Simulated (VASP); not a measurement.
# BaPbS2O8 (Pmc2_1) in VASP: electric field gradients with r2SCAN

Aim: the electric field gradients of BaPbS2O8 with r2SCAN.

Program: VASP 6.6.1. These are calculated values, not measurements. Logs are shortened: lines on timing, memory, paths and dates and some standing lists are left out, and cuts for length are marked.

### 1 The cell of the first run

The structure is orthorhombic, space group Pmc2_1 (No. 26). The conventional cell has a = 5.510 Å, b = 7.157 Å, c = 8.780 Å, α = 90.00°, β = 90.00°, γ = 90.00°. Ba (site symmetry m) has 12 O at 2.74 to 3.35 Å and 5 S at 3.54 to 3.67 Å within 3.7 Å. Within 3.7 Å of Pb (site symmetry m) lie 12 O at 2.72 to 3.35 Å and 5 S at 3.52 to 3.68 Å. S (site symmetry m) has 4 O at 1.47 to 1.51 Å within 2.0 Å. Within 2.0 Å of S (site symmetry m) lie 4 O at 1.48 to 1.50 Å. O (site symmetry 1) has 1 S at 1.51 Å within 2.0 Å. Within 2.0 Å of O (site symmetry 1) lie 1 S at 1.50 Å. O (site symmetry m) has 1 S at 1.49 Å within 2.0 Å. O (site symmetry m) has 1 S at 1.50 Å within 2.0 Å.

### 2 Electric field gradients, r2SCAN

The input, POSCAR:

```
BaPbS2O8
1.0
    5.5098720000      0.0000000000      0.0000000000
    0.0000000000      7.1567030000      0.0000000000
    0.0000000000      0.0000000000      8.7800430000
Ba Pb S O
2 2 4 16
Direct
    0.5000000000      0.4112200000      0.3158620000
    0.5000000000      0.5887800000      0.8158620000
    0.0000000000      0.0839390000      0.6875720000
    0.0000000000      0.9160610000      0.1875720000
    0.5000000000      0.0623000000      0.9357000000
    0.5000000000      0.9377000000      0.4357000000
    0.0000000000      0.4380330000      0.0635850000
    0.0000000000      0.5619670000      0.5635850000
    0.7228230000      0.9404310000      0.9203670000
    0.2771770000      0.0595690000      0.4203670000
    0.2190850000      0.5609120000      0.0802800000
    0.7809150000      0.4390880000      0.5802800000
    0.7809150000      0.5609120000      0.0802800000
    0.2190850000      0.4390880000      0.5802800000
    0.2771770000      0.9404310000      0.9203670000
    0.7228230000      0.0595690000      0.4203670000
    0.5000000000      0.1995190000      0.8080830000
    0.5000000000      0.8004810000      0.3080830000
    0.0000000000      0.2964860000      0.1895750000
    0.0000000000      0.7035140000      0.6895750000
    0.5000000000      0.1513360000      0.0870690000
    0.5000000000      0.8486640000      0.5870690000
    0.0000000000      0.3490960000      0.9112610000
    0.0000000000      0.6509040000      0.4112610000
```

The input, INCAR.step1:

```
SYSTEM = BaPbS2O8
ALGO = Normal
EDIFF = 1E-4
ENCUT = 520
GGA = PE
ISMEAR = -1
LASPH = .TRUE.
LCHARG = .FALSE.
LREAL = Auto
LWAVE = .TRUE.
NBANDS = 102
NELM = 100
PREC = Accurate
SIGMA = 0.02
```

The input, INCAR.step2:

```
SYSTEM = BaPbS2O8
ALGO = Normal
EDIFF = 1E-8
ENCUT = 520
ISIF = 2
ISMEAR = -1
ISTART = 1
LASPH = .TRUE.
LCHARG = .FALSE.
LEFG = .TRUE.
LMIXTAU = .TRUE.
LREAL = Auto
LWAVE = .FALSE.
METAGGA = R2SCAN
NBANDS = 102
NELM = 100
PREC = Accurate
SIGMA = 0.02
```

The input, KPOINTS:

```
k-points
0
G
  4 3 3
  0 0 0
```

Potentials or basis: VASP PAW PBE potentials, release 64 (Ba_sv, Pb_d, S, O).

On the command line:

```
cat potpaw_PBE.64/Ba_sv/POTCAR potpaw_PBE.64/Pb_d/POTCAR potpaw_PBE.64/S/POTCAR potpaw_PBE.64/O/POTCAR > POTCAR
cp INCAR.step1 INCAR
mpirun -np 1 vasp_std > vasp.out
cp INCAR.step2 INCAR
mpirun -np 1 vasp_std > vasp.out
```

OUTCAR:

```text
SYSTEM = BaPbS2O8
   EDIFF = 1E-8
   ENCUT = 520
   ISIF = 2
   ISMEAR = -1
   ISTART = 1
   LASPH = .TRUE.
   LREAL = Auto
   METAGGA = R2SCAN
   NELM = 100
   PREC = Accurate

 ion  position               nearest neighbor table
   1  0.500  0.411  0.316-  21 2.74  18 2.79  11 2.80  13 2.80  12 2.80  14 2.80  10 2.95  16 2.95
                            19 3.08  19 3.08  24 3.35  24 3.35   7 3.54   7 3.54   6 3.55   8 3.67
   2  0.500  0.589  0.816-  22 2.74  17 2.79  12 2.80  14 2.80  13 2.80  11 2.80   9 2.95  15 2.95
                            20 3.08  20 3.08  23 3.35  23 3.35   8 3.54   8 3.54   5 3.55   7 3.67
   3  0.000  0.084  0.688-  20 2.72  23 2.73   9 2.75  15 2.75  10 2.80  16 2.80  12 2.97  14 2.97

   4  0.000  0.916  0.188-  19 2.72  24 2.73  10 2.75  16 2.75  15 2.80   9 2.80  11 2.97  13 2.97

   5  0.500  0.062  0.936-  21 1.47  17 1.49   9 1.51  15 1.51   2 3.55
   6  0.500  0.938  0.436-  22 1.47  18 1.49  10 1.51  16 1.51   1 3.55
   7  0.000  0.438  0.064-  23 1.48  19 1.50  11 1.50  13 1.50   1 3.54   1 3.54   2 3.67   2 3.67

   8  0.000  0.562  0.564-  24 1.48  20 1.50  12 1.50  14 1.50   2 3.54   2 3.54   1 3.67   1 3.67

   9  0.723  0.940  0.920-   5 1.51   3 2.75   4 2.80   2 2.95
  10  0.277  0.060  0.420-   6 1.51   4 2.75   3 2.80   1 2.95
  11  0.219  0.561  0.080-   7 1.50   1 2.80   2 2.80   4 2.97
  12  0.781  0.439  0.580-   8 1.50   2 2.80   1 2.80   3 2.97
  13  0.781  0.561  0.080-   7 1.50   1 2.80   2 2.80   4 2.97
  14  0.219  0.439  0.580-   8 1.50   2 2.80   1 2.80   3 2.97
  15  0.277  0.940  0.920-   5 1.51   3 2.75   4 2.80   2 2.95
  16  0.723  0.060  0.420-   6 1.51   4 2.75   3 2.80   1 2.95
  17  0.500  0.200  0.808-   5 1.49   2 2.79
  18  0.500  0.800  0.308-   6 1.49   1 2.79
  19  0.000  0.296  0.190-   7 1.50   4 2.72   1 3.08   1 3.08
  20  0.000  0.704  0.690-   8 1.50   3 2.72   2 3.08   2 3.08
  21  0.500  0.151  0.087-   5 1.47   1 2.74
  22  0.500  0.849  0.587-   6 1.47   2 2.74
  23  0.000  0.349  0.911-   7 1.48   3 2.73   2 3.35   2 3.35
  24  0.000  0.651  0.411-   8 1.48   4 2.73   1 3.35   1 3.35

  LATTYP: Found a simple orthorhombic cell.
 ALAT       =     5.5098720000
 B/A-ratio  =     1.2988873426
 C/A-ratio  =     1.5935112467

  Lattice vectors:

 A1 = (   5.5098720000,   0.0000000000,   0.0000000000)
 A2 = (   0.0000000000,   7.1567030000,   0.0000000000)
 A3 = (   0.0000000000,   0.0000000000,   8.7800430000)

Analysis of symmetry for initial positions (statically):
=====================================================================
 Subroutine PRICEL returns:
 Original cell was already a primitive cell.

 Routine SETGRP: Setting up the symmetry group for a
 simple orthorhombic supercell.

 Subroutine GETGRP returns: Found  4 space group operations
 (whereof  2 operations were pure point group operations)
 out of a pool of  8 trial point group operations.

The static configuration has the point symmetry C_1h.
 The point group associated with its full space group is C_2v.

Analysis of symmetry for dynamics (positions and initial velocities):
=====================================================================
 Subroutine PRICEL returns:
 Original cell was already a primitive cell.

 Routine SETGRP: Setting up the symmetry group for a
 simple orthorhombic supercell.

 Subroutine GETGRP returns: Found  4 space group operations
 (whereof  2 operations were pure point group operations)
 out of a pool of  8 trial point group operations.

The dynamic configuration has the point symmetry C_1h.
 The point group associated with its full space group is C_2v.

 Subroutine INISYM returns: Found  4 space group operations
 (whereof  2 operations are pure point group operations),
 and found     1 'primitive' translations

----------------------------------------------------------------------------------------

                                     Primitive cell

  volume of cell :     346.2192

  direct lattice vectors                    reciprocal lattice vectors
     5.509872000  0.000000000  0.000000000     0.181492419  0.000000000  0.000000000
     0.000000000  7.156703000  0.000000000     0.000000000  0.139729146  0.000000000
     0.000000000  0.000000000  8.780043000     0.000000000  0.000000000  0.113894659

  length of vectors
     5.509872000  7.156703000  8.780043000     0.181492419  0.139729146  0.113894659

  position of ions in fractional coordinates (direct lattice)
[... 103 lines left out ...]
   ICHARG =      0    charge: 1-file 2-atom 10-const
   ISPIN  =      1    spin polarized calculation?
   LNONCOLLINEAR =      F non collinear calculations
   LSORBIT =      F    spin-orbit coupling
   LASPH  =      T    aspherical Exc in radial PAW
   ENCUT  =  520.0 eV  38.22 Ry    6.18 a.u.  10.24 13.31 16.33*2*pi/ulx,y,z
   NELM   =    100;   NELMIN=  2; NELMDL=  0     # of ELM steps
   EDIFF  = 0.1E-07   stopping-criterion for ELM
   LREAL  =      T    real-space projection
   EDIFFG = 0.1E-06   stopping-criterion for IOM
   NSW    =      0    number of steps for IOM
   IBRION =     -1    ionic relax: 0-MD 1-quasi-New 2-CG
   NFREE  =      0    steps in history (QN), initial steepest desc. (CG)
   ISIF   =      2    stress and relaxation
   ISYM   =      2    0-nonsym 1-usesym 2-fastsym
   POTIM  = 0.5000    time-step for ionic-motion
   TEBEG  =    0.0;   TEEND  =   0.0 temperature during run
   PSTRESS=    0.0 pullay stress
   NELECT =     168.0000    total number of electrons
   NUPDOWN=      -1.0000    fix difference up-down
   EMIN   =  10.00;   EMAX   =-10.00  energy-range for DOS
   EFERMI =   0.00;   METHOD = LEGACY
   ISMEAR =    -1;   SIGMA  =   0.02  broadening in eV -4-tet -1-fermi 0-gaus
   EFERMI_NEDOS =   21; number of points for ismear=-14 and -15
   IALGO  =     38    algorithm
   IMIX   =      4    mixing-type and parameters
     AMIX     =   0.40;   BMIX     =  1.00
     AMIX_MAG =   1.60;   BMIX_MAG =  1.00
  volume/ion in A,a.u.               =      14.43        97.35
  Fermi-wavevector in a.u.,A,eV,Ry     =   1.286454  2.431045 22.517145  1.654963
  Thomas-Fermi vector in A             =   2.418527
   LORBIT       =      0    0 simple, 1 ext, 2 COOP (PROOUT), +10 PAW based schemes
   METAGGA = R2SCAN    functional components
   LHFCALC =     F    Hartree Fock is set to
   AEXX    =    0.0000 exact exchange contribution
   IVDW    =     0    specifies the selected vdW correction
   LEPSILON=     F    determine dielectric tensor
   LRPA    =     F    only Hartree local field effects (RPA)
 non-spin polarized calculation
  energy-cutoff  :      520.00
  volume of cell :      346.22
 maximum number of plane-waves:      9359
 NGX is ok and might be reduce to    42
   NGX = 21   NGY = 27   NGZ = 33

 number of electron     168.0000024 magnetization

 Free energy of the ion-electron system (eV)
  ---------------------------------------------------
  ext. energy  EPLUGINS =         0.00000000
  ---------------------------------------------------
  free energy    TOTEN  =      -341.37908371 eV

  energy without entropy =     -341.37908371  energy(sigma->0) =     -341.37908371

 E-fermi :   1.9412     XC(G=0): -10.3557

 val. band max:        1.5145708363   @ k =   0.5000   0.0000   0.0000
 cond. band min:       6.2515064586   @ k =   0.5000   0.3333   0.0000
 fundamental gap:      4.7369356223
 Fermi energy:         1.9412337832

 k-point     1 :       0.0000    0.0000    0.0000
  band No.  band energies     occupation
      1     -23.6726      2.00000
      2     -23.5977      2.00000
      3     -22.1983      2.00000
      4     -22.1950      2.00000
      5     -22.1057      2.00000
      6     -22.1047      2.00000
[... 1177 lines left out ...]
     95      10.0020      0.00000
     96      10.1564      0.00000
 [bands above 96 left out]

------------------------ aborting loop because EDIFF is reached ----------------------------------------

  FORCE on cell =-STRESS in cart. coord.  units (eV):
  Direction    XX          YY          ZZ          XY          YZ          ZX
  --------------------------------------------------------------------------------------
  -------------------------------------------------------------------------------------
  Total       -9.0024259     -9.6158070    -10.1505278      0.0000000      0.0000000      0.0000000
  in kB      -41.6599735    -44.4984796    -46.9729741      0.0000000      0.0000000      0.0000000
  external PRESSURE =     -44.3771424 kB  Pullay stress =       0.0000000 kB

 VOLUME and BASIS-vectors are now :
 -----------------------------------------------------------------------------
  energy-cutoff  :      520.00
  volume of cell :      346.22
      direct lattice vectors                 reciprocal lattice vectors
     5.509872000  0.000000000  0.000000000     0.181492419  0.000000000  0.000000000
     0.000000000  7.156703000  0.000000000     0.000000000  0.139729146  0.000000000
     0.000000000  0.000000000  8.780043000     0.000000000  0.000000000  0.113894659

 POSITION                                       TOTAL-FORCE (eV/Angst)
 -----------------------------------------------------------------------------------
      2.75494      2.94298      2.77328         0.000000     -0.068837      0.068187
      2.75494      4.21372      7.16330         0.000000      0.068837      0.068187
      0.00000      0.60073      6.03691         0.000000     -0.030025      0.122344
      0.00000      6.55598      1.64689         0.000000      0.030025      0.122344
      2.75494      0.44586      8.21549         0.000000      0.177953     -0.006756
      2.75494      6.71084      3.82546         0.000000     -0.177953     -0.006756
[... 16 lines left out ...]
      0.00000      2.49838      8.00091         0.000000      0.316380      0.628723
      0.00000      4.65833      3.61089         0.000000     -0.316380      0.628723
 -----------------------------------------------------------------------------------
    total drift:                                0.000000      0.000000      0.015505

  FREE ENERGIE OF THE ION-ELECTRON SYSTEM (eV)
  ---------------------------------------------------
  free  energy   TOTEN  =      -341.3790837067 eV

  energy  without entropy=     -341.3790837066  energy(sigma->0) =     -341.37908371

 Electric field gradients (V/A^2)
---------------------------------------------------------------------
 ion       V_xx      V_yy      V_zz      V_xy      V_xz      V_yz
---------------------------------------------------------------------
   1      64.037    -3.059   -60.978    -0.000     0.000    18.566
   2      64.037    -3.059   -60.978     0.000    -0.000   -18.566
   3      48.023     2.171   -50.194     0.000     0.000    30.178
   4      48.023     2.171   -50.194    -0.000    -0.000   -30.178
   5      10.962     2.678   -13.640    -0.000    -0.000    -0.347
   6      10.962     2.678   -13.640     0.000    -0.000     0.347
[... 16 lines left out ...]
  23     -70.652   -31.427   102.078     0.000     0.000    81.746
  24     -70.652   -31.427   102.078     0.000    -0.000   -81.746
---------------------------------------------------------------------

 Electric field gradients after diagonalization (V/A^2)
 (convention: |V_zz| > |V_xx| > |V_yy|)
----------------------------------------------------------------------
 ion       V_xx      V_yy      V_zz     asymmetry (V_yy - V_xx)/ V_zz
----------------------------------------------------------------------
   1      64.037     2.381   -66.418       0.928
   2      64.037     2.381   -66.418       0.928
   3      48.023    15.942   -63.964       0.502
   4      48.023    15.942   -63.964       0.502
   5      10.962     2.685   -13.647       0.606
   6      10.962     2.685   -13.647       0.606
[... 16 lines left out ...]
  23     -70.652   -70.212   140.864       0.003
  24     -70.652   -70.212   140.864       0.003
----------------------------------------------------------------------

           NMR quadrupolar parameters

 Cq : quadrupolar parameter    Cq=e*Q*V_zz/h
 eta: asymmetry parameters     (V_yy - V_xx)/ V_zz
 Q  : nuclear electric quadrupole moment in mb (millibarn)
----------------------------------------------------------------------
 ion       Cq(MHz)       eta       Q (mb)
----------------------------------------------------------------------
   1      -0.161       0.928       1.000
   2      -0.161       0.928       1.000
   3      -0.155       0.502       1.000
   4      -0.155       0.502       1.000
   5      -0.033       0.606       1.000
   6      -0.033       0.606       1.000
[... 16 lines left out ...]
  23       0.341       0.003       1.000
  24       0.341       0.003       1.000
----------------------------------------------------------------------
```

Run time: 23 min. Hardware: 1 thread of Intel Xeon 6975P-C (Granite Rapids), shared host; peak memory 0.59 GiB.

What came out:

- Free energy: -341.3791 eV
- Pressure: -4.4 GPa
- Largest force: 0.786 eV/Å
- Band gap on the k mesh: 4.74 eV (least direct gap 4.81 eV)
- Largest electric field gradient by atom: Ba -66.4; Pb -64.0; S -13.6, -5.8 (each value once); O +135.6, +135.2, +136.7, +139.7, +135.4, +140.9 (each value once) V/Å²

Forces in eV/Å, atoms in the order of the input:
```
Ba   0.000 -0.069  0.068
Ba   0.000  0.069  0.068
Pb   0.000 -0.030  0.122
Pb   0.000  0.030  0.122
S    0.000  0.178 -0.007
S    0.000 -0.178 -0.007
S    0.000 -0.075 -0.047
S    0.000  0.075 -0.047
O   -0.482  0.377  0.045
O    0.482 -0.377  0.045
O   -0.536 -0.402 -0.028
O    0.536  0.402 -0.028
O    0.536 -0.402 -0.028
O   -0.536  0.402 -0.028
O    0.482  0.377  0.045
O   -0.482 -0.377  0.045
O    0.000 -0.564  0.538
O    0.000  0.564  0.538
O    0.000  0.421 -0.608
O    0.000 -0.421 -0.608
O    0.000 -0.290 -0.731
O    0.000  0.290 -0.731
O    0.000  0.316  0.629
O    0.000 -0.316  0.629
```

Electric field gradients, principal values (V/Å²):
| atom | least | middle | greatest (by size) |
| --- | --- | --- | --- |
| 1 Ba | 2.381 | 64.037 | -66.418 |
| 2 Ba | 2.381 | 64.037 | -66.418 |
| 3 Pb | 15.942 | 48.023 | -63.964 |
| 4 Pb | 15.942 | 48.023 | -63.964 |
| 5 S | 2.685 | 10.962 | -13.647 |
| 6 S | 2.685 | 10.962 | -13.647 |
| 7 S | 1.618 | 4.142 | -5.761 |
| 8 S | 1.618 | 4.142 | -5.761 |
| 9 O | -63.467 | -72.147 | 135.614 |
| 10 O | -63.467 | -72.147 | 135.614 |
| 11 O | -63.515 | -71.732 | 135.247 |
| 12 O | -63.515 | -71.732 | 135.247 |
| 13 O | -63.515 | -71.732 | 135.247 |
| 14 O | -63.515 | -71.732 | 135.247 |
| 15 O | -63.467 | -72.147 | 135.614 |
| 16 O | -63.467 | -72.147 | 135.614 |
| 17 O | -65.679 | -70.995 | 136.674 |
| 18 O | -65.679 | -70.995 | 136.674 |
| 19 O | -65.854 | -73.804 | 139.659 |
| 20 O | -65.854 | -73.804 | 139.659 |
| 21 O | -65.312 | -70.040 | 135.352 |
| 22 O | -65.312 | -70.040 | 135.352 |
| 23 O | -70.212 | -70.652 | 140.864 |
| 24 O | -70.212 | -70.652 | 140.864 |

Caveat: the cell stands under tension; without QUAD_EFG the Cq values of the log hold for a quadrupole moment of 1 mb, not for the nuclei; the PAW data sets were made with another functional, which shifts forces and pressure a little; spin-orbit coupling is left out, which moves the levels of the heavy elements.
